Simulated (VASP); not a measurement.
A run of VASP 6.6.1:

INCAR

```
  PREC = Accurate
  ENCUT = 520
  EDIFF = 1E-6
  ISMEAR = 0
  SIGMA = 0.05
  LREAL = False
  LASPH = True
  NELM = 100
  ALGO = Fast
  ISIF = 2
  LWAVE = False
  LCHARG = False
  GGA = PE
  NBANDS = 28
```

File KPOINTS:

```
Automatic mesh
0
Gamma
  4 4 4
```

Contents of POSCAR:

```
KCaCl3
1.0
    5.6631991500      0.0000000000      0.0000000000
    0.0000000000      5.6631991500      0.0000000000
    0.0000000000      0.0000000000      5.2586849250
K Ca Cl
1 1 3
Direct
    0.0000000000      0.0000000000      0.0000000000
    0.5000000000      0.5000000000      0.5000000000
    0.0000000000      0.5000000000      0.5000000000
    0.5000000000      0.0000000000      0.5000000000
    0.5000000000      0.5000000000      0.0000000000
```

Potentials or basis: VASP PAW PBE potentials, release 64 (K_sv, Ca_sv, Cl).

Launch:

```console
$ cat potpaw_PBE.64/K_sv/POTCAR potpaw_PBE.64/Ca_sv/POTCAR potpaw_PBE.64/Cl/POTCAR > POTCAR
$ mpirun -np 1 vasp_std > vasp.out
```

Hardware: 1 thread of Intel(R) Xeon(R) Platinum 8488C (Sapphire Rapids), with other jobs on the host.

**Question.** Estimate the wall time of this run.

**Answer.** It took 110 s on 1 thread of Intel(R) Xeon(R) Platinum 8488C (Sapphire Rapids), with other jobs on the host, peak memory 0.29 GiB. Counts: scf iterations 24, k points 18.
